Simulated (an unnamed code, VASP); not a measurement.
## AgI (Iodargyrite): VASP beside the unnamed code

Wanted: the spread between two codes on one cell, functional and k mesh. The cell is taken from a series of runs on this material, whose earlier steps may have relaxed, scaled, displaced or heated it; both programs get it as it stands.

Main program and level: unnamed code; plane waves, with VASP 6.6.1 beside it; LDA.

**1. Starting point**

It takes space group P6_3mc (No. 186, hexagonal). The conventional cell has a = 4.590 Å, b = 4.590 Å, c = 7.520 Å, α = 90.00°, β = 90.00°, γ = 120.00°. Nearest to I lie 4 Ag at 2.78 to 2.82 Å. Nearest to Ag lie 4 I at 2.78 to 2.82 Å. Farther neighbours and most contacts between anions are not listed.

**2. VASP: single point, LDA**

With cell and atoms fixed, the geometry can't cause a difference; cores, projectors, grids and the points listed under the comparison can.

Lines of VASP's logs that name or quote its potential files are left out.

Input file INCAR:

```
PREC = Accurate
ENCUT = 520
EDIFF = 1E-7
ISMEAR = 0
SIGMA = 0.01
LREAL = False
LASPH = True
NELM = 60
ALGO = Normal
ISIF = 2
LWAVE = False
LCHARG = False
GGA = CA
NBANDS = 26
```

Input file POSCAR:

```
AgI
1.0
    4.5900000000      0.0000000000      0.0000000000
   -2.2950000000      3.9750566034      0.0000000000
    0.0000000000      0.0000000000      7.5200000000
I Ag
2 2
Direct
    0.3333333333      0.6666666667      0.5000000000
    0.6666666667      0.3333333333      0.0000000000
    0.3333333333      0.6666666667      0.1300000000
    0.6666666667      0.3333333333      0.6300000000
```

Input file KPOINTS:

```
Automatic mesh
0
Gamma
  6 6 3
```

PAW data sets: I and Ag (LDA family, release 64).

Started as:

```
$ mpirun -np 1 vasp_std > vasp.out
```

Numbers of over 12 decimals in the logs are rounded to 6 here.

Log:

```text
[banner, memory and clock lines left out]
POSCAR found type information on POSCAR I Ag
 POSCAR found :  2 types and       4 ions
 LDA part: xc-table for (Slater(with rela. corr.)+CA(PZ))
 , standard interpolation
 POSCAR, INCAR and KPOINTS ok, starting setup
 FFT: planning ... GRIDC
 FFT: planning ... GRID_SOFT
 FFT: planning ... GRID
 WAVECAR not read
 entering main loop
N       E                     dE             d eps       ncg     rms          rms(c)
DAV:   1     0.203350048799E+03    0.20335E+03   -0.15699E+04   728   0.119E+03
DAV:   2    -0.153307628657E+01   -0.20488E+03   -0.19547E+03   794   0.236E+02
DAV:   3    -0.121823513643E+02   -0.10649E+02   -0.10577E+02   900   0.529E+01
DAV:   4    -0.123819393014E+02   -0.19959E+00   -0.19948E+00   916   0.717E+00
DAV:   5    -0.123833568202E+02   -0.14175E-02   -0.14174E-02   868   0.700E-01    0.748E+00
DAV:   6    -0.121793459322E+02    0.20401E+00   -0.73762E-01   758   0.909E+00    0.546E+00
DAV:   7    -0.121715314565E+02    0.78145E-02   -0.11235E-01   762   0.157E+00    0.209E+00
DAV:   8    -0.121682219602E+02    0.33095E-02   -0.66217E-03   756   0.731E-01    0.271E-01
DAV:   9    -0.121681087421E+02    0.11322E-03   -0.15745E-03   798   0.382E-01    0.549E-02
DAV:  10    -0.121681117786E+02   -0.30366E-05   -0.51550E-05   806   0.783E-02    0.289E-02
DAV:  11    -0.121681189673E+02   -0.71886E-05   -0.27096E-05   796   0.402E-02    0.204E-02
DAV:  12    -0.121681172078E+02    0.17594E-05   -0.13378E-05   742   0.402E-02    0.682E-03
DAV:  13    -0.121681173981E+02   -0.19029E-06   -0.22350E-06   782   0.967E-03    0.874E-03
DAV:  14    -0.121681171957E+02    0.20246E-06   -0.44513E-07   752   0.379E-03    0.184E-03
DAV:  15    -0.121681172006E+02   -0.49317E-08   -0.50499E-08   382   0.130E-03
   1 F= -.12168117E+02 E0= -.12168117E+02  d E =-.576253E-17
```

From OUTCAR (step 2):

```text
 ion  position               nearest neighbor table
   1  0.333  0.667  0.500-   3 2.78   4 2.82   4 2.82   4 2.82
   2  0.667  0.333  0.000-   4 2.78   3 2.82   3 2.82   3 2.82
   3  0.333  0.667  0.130-   1 2.78   2 2.82   2 2.82   2 2.82
   4  0.667  0.333  0.630-   2 2.78   1 2.82   1 2.82   1 2.82

----------------------------------------------------------------------------------------

  volume of cell :     137.2062

  direct lattice vectors                    reciprocal lattice vectors
     4.590000000  0.000000000  0.000000000     0.217864924  0.125784372  0.000000000
    -2.295000000  3.975056603  0.000000000     0.000000000  0.251568745  0.000000000
     0.000000000  0.000000000  7.520000000     0.000000000  0.000000000  0.132978723

 Following reciprocal coordinates:
            Coordinates               Weight
  0.000000  0.000000  0.000000      1.000000
  0.166667 -0.000000  0.000000      6.000000
  0.333333  0.000000  0.000000      6.000000
  0.500000  0.000000  0.000000      3.000000
  0.166667  0.166667  0.000000      6.000000
  0.333333  0.166667  0.000000     12.000000
  0.333333  0.333333  0.000000      2.000000
  0.000000  0.000000  0.333333      2.000000
  0.166667 -0.000000  0.333333     12.000000
  0.333333  0.000000  0.333333     12.000000
  0.500000  0.000000  0.333333      6.000000
  0.166667  0.166667  0.333333     12.000000
  0.333333  0.166667  0.333333     24.000000
  0.333333  0.333333  0.333333      4.000000
   k-points           NKPTS =     14   k-points in BZ     NKDIM =     14   number of bands    NBANDS=     26
   number of dos      NEDOS =    301   number of ions     NIONS =      4
   total plane-waves  NPLWV =  72576
   dimension x,y,z NGX =    36 NGY =   36 NGZ =   56
   dimension x,y,z NGXF=    72 NGYF=   72 NGZF=  112
[...]
k-point     7 :       0.3333    0.3333    0.0000
  band No.  band energies     occupation
      1      -9.5955      2.00000
      2      -9.5955      2.00000
      3      -1.3505      2.00000
      4      -1.1272      2.00000
      5      -1.1272      2.00000
      6      -0.9644      2.00000
      7      -0.9644      2.00000
      8      -0.9201      2.00000
      9      -0.2827      2.00000
     10      -0.2827      2.00000
     11      -0.2744      2.00000
     12      -0.2562      2.00000
     13       0.2422      2.00000
     14       0.2422      2.00000
     15       0.2710      2.00000
     16       1.3243      2.00000
     17       1.3243      2.00000
     18       1.5925      2.00000
     19       7.0342      0.00000
     20       7.2753      0.00000
     21       7.2753      0.00000
     22       9.4470      0.00000
     23       9.5361      0.00000
     24       9.5361      0.00000
     25      10.2360      0.00000
     26      10.2360      0.00000

 k-point     8 :       0.0000    0.0000    0.3333
  band No.  band energies     occupation
      1      -9.8894      2.00000
      2      -9.7406      2.00000
      3      -1.4632      2.00000
      4      -1.4528      2.00000
      5      -1.2824      2.00000
      6      -1.2824      2.00000
      7      -1.2025      2.00000
      8      -1.2025      2.00000
      9      -0.2458      2.00000
     10      -0.2458      2.00000
     11      -0.2001      2.00000
     12      -0.2001      2.00000
     13       0.5332      2.00000
     14       1.7962      2.00000
     15       2.3040      2.00000
     16       2.3040      2.00000
     17       2.6814      2.00000
     18       2.6814      2.00000
     19       5.0059      0.00000
     20       5.4408      0.00000
     21       8.2068      0.00000
     22       8.6628      0.00000
     23       8.6628      0.00000
     24       8.9837      0.00000
     25       9.1040      0.00000
     26       9.1040      0.00000

 k-point     9 :       0.1667   -0.0000    0.3333
  band No.  band energies     occupation
      1      -9.8337      2.00000
      2      -9.7012      2.00000
      3      -1.4757      2.00000
      4      -1.4516      2.00000
      5      -1.2583      2.00000
      6      -1.2382      2.00000
      7      -1.1764      2.00000
      8      -1.1449      2.00000
      9      -0.2634      2.00000
     10      -0.2453      2.00000
     11      -0.1970      2.00000
     12      -0.1949      2.00000
     13       0.5477      2.00000
     14       1.5104      2.00000
     15       1.7101      2.00000
     16       2.0570      2.00000
     17       2.2721      2.00000
     18       2.4886      2.00000
     19       5.5895      0.00000
     20       6.1432      0.00000
     21       7.8167      0.00000
     22       8.0792      0.00000
     23       8.7920      0.00000
     24       9.0178      0.00000
     25       9.4931      0.00000
     26       9.5783      0.00000

------------------------ aborting loop because EDIFF is reached ----------------------------------------

  FORCE on cell =-STRESS in cart. coord.  units (eV):
  Direction    XX          YY          ZZ          XY          YZ          ZX
  --------------------------------------------------------------------------------------
  augment   108.37746   108.37746   108.28464     0.00000    -0.00000    -0.00000
  -------------------------------------------------------------------------------------
  Total       -2.1550197     -2.1550197     -1.8298424      0.0000000      0.0000000      0.0000000
  in kB      -25.1644812    -25.1644812    -21.3673387      0.0000000      0.0000000      0.0000000
  external PRESSURE =     -23.8987671 kB  Pullay stress =       0.0000000 kB

 VOLUME and BASIS-vectors are now :
 -----------------------------------------------------------------------------
  energy-cutoff  :      520.00
  volume of cell :      137.21
      direct lattice vectors                 reciprocal lattice vectors
     4.590000000  0.000000000  0.000000000     0.217864924  0.125784372  0.000000000
    -2.295000000  3.975056603  0.000000000     0.000000000  0.251568745  0.000000000
     0.000000000  0.000000000  7.520000000     0.000000000  0.000000000  0.132978723

 POSITION                                       TOTAL-FORCE (eV/Angst)
 -----------------------------------------------------------------------------------
     -0.00000      2.65004      3.76000        -0.000000      0.000000      0.076671
      2.29500      1.32502      0.00000         0.000000     -0.000000      0.076671
     -0.00000      2.65004      0.97760        -0.000000      0.000000     -0.076671
      2.29500      1.32502      4.73760         0.000000      0.000000     -0.076671
 -----------------------------------------------------------------------------------
    total drift:                                0.000000     -0.000000      0.000435

  FREE ENERGIE OF THE ION-ELECTRON SYSTEM (eV)
  ---------------------------------------------------
  free  energy   TOTEN  =       -12.1681172006 eV

  energy  without entropy=      -12.1681172006  energy(sigma->0) =      -12.16811720

[... 5 further parts left out ...]
```

The run ends at a pressure of -2.39 GPa, with forces up to 0.077 eV/Å.

**3. The unnamed code: single point, LDA**

The unnamed code runs on its default PAW (the set named soft_2) files.

The same cell, functional (in two slightly different forms) and mesh now go to the unnamed code, which takes its cutoff from its data sets.

Input file input.yaml:

```yaml
crystal:
  lattice:
    - [4.59, 0.0, 0.0]
    - [-2.295, 3.9750566034, 0.0]
    - [0.0, 0.0, 7.52]
  atoms:
    - { symbol: I, position: [0.3333333333, 0.6666666667, 0.5] }
    - { symbol: I, position: [0.6666666667, 0.3333333333, 0.0] }
    - { symbol: Ag, position: [0.3333333333, 0.6666666667, 0.13] }
    - { symbol: Ag, position: [0.6666666667, 0.3333333333, 0.63] }
kpoints:
  mp_grid: { grid: [6, 6, 3] }
scf:
  occupations: { method: fixed }
hamiltonian:
  xc: lda
  pseudopotentials: { kind: paw }
output:
  optics:
    e_range: [0, 20]
    de: 0.05
    sigma: 0.1
    nscf_kmesh: { grid: [9, 9, 4] }
    bands: { spectra_wanted_up_to: 20 }
```

Started as:

```
$ dft run input.yaml --threads 4 --pin off --max-ram 8192MiB --backend cpu --events-out ev --progress --plain --runs-dir out
```

Log:

```text
Engine: dft, aarch64-unknown-linux-gnu
Pseudopotentials: kind: paw
Pseudopotential: I, paw, valence charge 17, recommended cutoff 420 eV (normal), I.paw
Pseudopotential: Ag, paw, valence charge 19, recommended cutoff 420 eV (normal), Ag.paw
Functional definition: SPW92
  exchange = slater_x
  correlation = pw_c
Crystal: 4 atoms, lattice volume = 137.206 Å³
Basis set: ecut = 420 eV, 2731 PW (Γ)
Bands: 44, of which v1, the nominal top of the filled ones, is band 36 counted from 1 (35 counted from 0)
Symmetry: 12 space group operations
Space group: P63mc (ITA 186), of the structure as read, at distance tolerance 5.2e-5 Å
k-points: 14 of 108 (time reversal used)
Non-local potential: I, projectors of the file, l = 0: 2, l = 1: 2, l = 2: 2, l = 3: 2
Non-local potential: Ag, projectors of the file, l = 0: 3, l = 1: 2, l = 2: 2, l = 3: 1
PAW form: soft (Blöchl's): semilocal exchange-correlation on the pseudo side does not see the compensation charge
PAW frozen core: I, regenerated for the run's functional, and the local potential with it (the file was generated under x = pbe(κ = 0.804, μ = 0.219515), c = pbe(β = 0.066725))
PAW frozen core: Ag, regenerated for the run's functional, and the local potential with it (the file was generated under x = pbe(κ = 0.804, μ = 0.219515), c = pbe(β = 0.066725))
PAW one-centre angular grid: I, 590 points (default); XC on 64 Gauss nodes
PAW one-centre angular grid: Ag, 590 points (default); XC on 64 Gauss nodes
Initial density: superposition of atomic densities (neutral atoms: chi_scale 0, normalization atom), corrected by the library's trained network
Initial wavefunctions: pseudopotential atomic-orbital guess
Functional: x = slater, c = lda
SCF iter   1: F=—  HF=-29628.553436 eV  |F-HF|=—  |Δ(HF+E_count)|=         —  Δρ=7.23e-3  dr2=5.60e-2  ethr=1.77e-3  ⟨swp⟩=5.1  Hψ=2074  notcnv=0  defer=80
preconditioner: auto → Resta (q_TF=auto, 2.450 Å⁻¹)  ε∞=5.1  [insulator: Δε(μ)=1.013 eV  Ē_g=9.448 eV  n_scr=34 (ndim 8)  ℏωp=19.0 eV  f_vac=0.219  ε∞_Penn≈5.1]
SCF iter   2: F=—  HF=-29628.539051 eV  |F-HF|=—  |Δ(HF+E_count)|=   1.44e-2  Δρ=2.84e-3  dr2=7.48e-3  ethr=7.78e-5  ⟨swp⟩=2.0  Hψ=981  notcnv=0  defer=83
SCF iter   3: F=—  HF=-29628.537657 eV  |F-HF|=—  |Δ(HF+E_count)|=   1.39e-3  Δρ=1.23e-3  dr2=1.87e-3  ethr=1.04e-5  ⟨swp⟩=2.0  Hψ=604  notcnv=0  defer=83
SCF iter   4: F=—  HF=-29628.537487 eV  |F-HF|=—  |Δ(HF+E_count)|=   1.70e-4  Δρ=2.10e-4  dr2=8.07e-5  ethr=2.59e-6  ⟨swp⟩=2.0  Hψ=819  notcnv=0  defer=83
SCF iter   5: F=—  HF=-29628.537531 eV  |F-HF|=—  |Δ(HF+E_count)|=   4.34e-5  Δρ=6.62e-5  dr2=1.12e-5  ethr=1.12e-7  ⟨swp⟩=1.9  Hψ=687  notcnv=0  defer=81
SCF iter   6: F=—  HF=-29628.537532 eV  |F-HF|=—  |Δ(HF+E_count)|=   1.53e-6  Δρ=1.64e-5  dr2=6.23e-7  ethr=1.55e-8  ⟨swp⟩=2.0  Hψ=805  notcnv=0  defer=75
SCF iter   7: F=—  HF=-29628.537545 eV  |F-HF|=—  |Δ(HF+E_count)|=   1.25e-5  Δρ=5.75e-6  dr2=5.13e-8  ethr=8.66e-10  ⟨swp⟩=2.0  Hψ=828  notcnv=0  defer=68
SCF iter   8: F=—  HF=-29628.537545 eV  |F-HF|=—  |Δ(HF+E_count)|=   7.10e-9  Δρ=1.31e-6  dr2=3.30e-9  ethr=7.12e-11  ⟨swp⟩=2.0  Hψ=967  notcnv=0  defer=68
SCF iter   9: F=—  HF=-29628.537545 eV  |F-HF|=—  |Δ(HF+E_count)|=   1.78e-9  Δρ=5.16e-7  dr2=4.10e-10  ethr=4.58e-12  ⟨swp⟩=2.0  Hψ=964  notcnv=0  defer=68
SCF iter  10: F=—  HF=-29628.537545 eV  |F-HF|=—  |Δ(HF+E_count)|=  8.37e-11  Δρ=2.27e-7  dr2=7.15e-11  ethr=1.00e-12  ⟨swp⟩=2.0  Hψ=967  notcnv=0  defer=68
SCF iter  11: F=-29628.537545 eV  HF=-29628.537545 eV  |F-HF|=1.09e-11  |Δ(HF+E_count)|=  7.28e-12  Δρ=6.29e-8  dr2=5.54e-12  ethr=1.00e-12  ⟨swp⟩=11.6  Hψ=2935  notcnv=0
SCF 1 converged in 11 iterations: F = -29628.537545 eV  dr2 = 5.54e-12
  greatest PAW one-centre occupation: 1.002 electrons in one spin orbital (limit 2), on the Ag atom at site 3 (counted from 0), in its partial waves of l = 0
NSCF: frozen V_eff on 36 k-points
NSCF: frozen V_eff on 1 k-points
[...]
output.optics: what the bands over the 99 summed would add to eps1, eps2 and the energy-loss function is held between a lower and an upper bound (8 Lanczos steps). eps1, eps2 and their loss function (loss_summed_bands) are given on every row as the summed bands alone make them. Along an axis, on a row where the two bounds hold the loss function to about 1 % of the greater of itself and 0.5 % of |1/eps|, its cell (loss_completed) is given, with the completed eps1 and eps2 that it is formed of (a cell that is left empty reads nan in the table and null in the record). The two bounds hold it so along every axis on all 401 rows up to 20.000 eV. [rest of the remark cut]
SCF converged after 11 iterations
Free energy (F): -29628.537545 eV
Harris-Foulkes:  -29628.537545 eV  (|F-HF|=1.09e-11)
Internal energy: -29628.537545 eV  (E = F + TS)
E sigma→0 (E₀):  -29628.537545 eV
Fermi energy:    6.448503 eV
--- Per-component energies (eV) ---
  E_band       = -1583.377692
  E_kinetic    = 1435.236124
  E_local      = -11066.996150  (includes V_loc(G=0)·N_el)
  E_nonlocal   = 6.858907
  E_hartree    = 5218.789361
  E_xc         = -618.506268
  E_vxc        = -722.094630  (∫ρ·V_xc dr)
  E_paw        = -16865.794273  (= ΣΔE_a)
  E_vpaw       = -1673.961457  (= ΣTr[D̂ρ^β])
  E_aug_tail   = 0.000623  (compensation charges beyond the density's cutoff)
  E_ewald      = -7741.137914
  E_core_change = 3.012045  (= ΣΔE_core)
  E_smearing   = -0.000000  (= −TS)
  E_closure    = 0.000000  (closes the sum)
  Σ components = -29628.537545   (vs F -29628.537545, Δ=0.00e0)
--- Band table (eV; the first three rows and the last of 14) ---
  k-point 0: bands = [... 32 lower, 5.6930, 6.4082, 6.4485, 6.4485, 7.5386, 8.9329, 12.1184, 12.1184, ... 4 higher]
  k-point 1: bands = [... 32 lower, 5.8726, 5.8726, 6.2494, 6.2494, 8.5460, 8.9870, 11.7868, 12.2552, ... 4 higher]
  k-point 2: bands = [... 32 lower, 5.4191, 5.5993, 6.2267, 6.2853, 8.4657, 9.6404, 11.4694, 12.3796, ... 4 higher]
  k-point 13: bands = [... 32 lower, 4.1960, 4.8274, 5.2011, 5.2011, 10.3777, 10.3777, 11.2687, 12.3449, ... 4 higher]
```

It took 2.8 min on 4 threads of Arm Neoverse V1, shared host; peak memory 1.8 GiB.

Reading the cycles: dr2 is the Hartree energy of the density residual (eV), the measure of convergence; HF is the Harris–Foulkes estimate of the energy, which meets the free energy F at convergence.

**4. Side by side**

Known differences besides the potentials themselves: the two LDA forms differ slightly; fixed occupations in the unnamed code, narrow Gaussian smearing in VASP; the data sets hold 72 valence electrons in the unnamed code (on its default PAW (the set named soft_2) files) and 36 in VASP; the cutoff is 420 eV in the unnamed code and 520 eV in VASP; VASP's log shows a relativistic correction to its local exchange, the unnamed code's none. Total energies have different zeros and are not compared.

The two programs side by side:

| quantity | unnamed code | VASP | difference |
| --- | --- | --- | --- |
| gap on the k mesh (eV) | 1.090 | 1.124 | -0.034 |

A gap on the mesh is an upper bound, since the band edges may lie between its points.

**5. Results**

```yaml
difference_in_gap_on_the_k_mesh_single_point_lda: -0.034 eV
```

The difference in gap on the k mesh is -0.034 eV (single point, LDA), within the 0.08 eV picked in this series as the mark of a large difference. The data sets hold unlike numbers of valence electrons (72 in the unnamed code and 36 in VASP), so part of the differences may come from the potentials. Such differences can come from data sets, numerical settings and the points named under the comparisons, not from the functional's error against experiment.

[Lines on the potential files, build, host, timing and source positions are cut from VASP's logs without a mark.]

[Logs are printed without paths, hosts, clocks, repeated set-up lines and the standing remarks that a program may print on its own settings, such as how far it seeks lower states.]

[Hosts, paths, dates, database ids (printed as entryN), source tags and the programs' standing remarks are cut or masked in the printed files.]

[VASP runs that did not converge can be left out without a line of their own.]
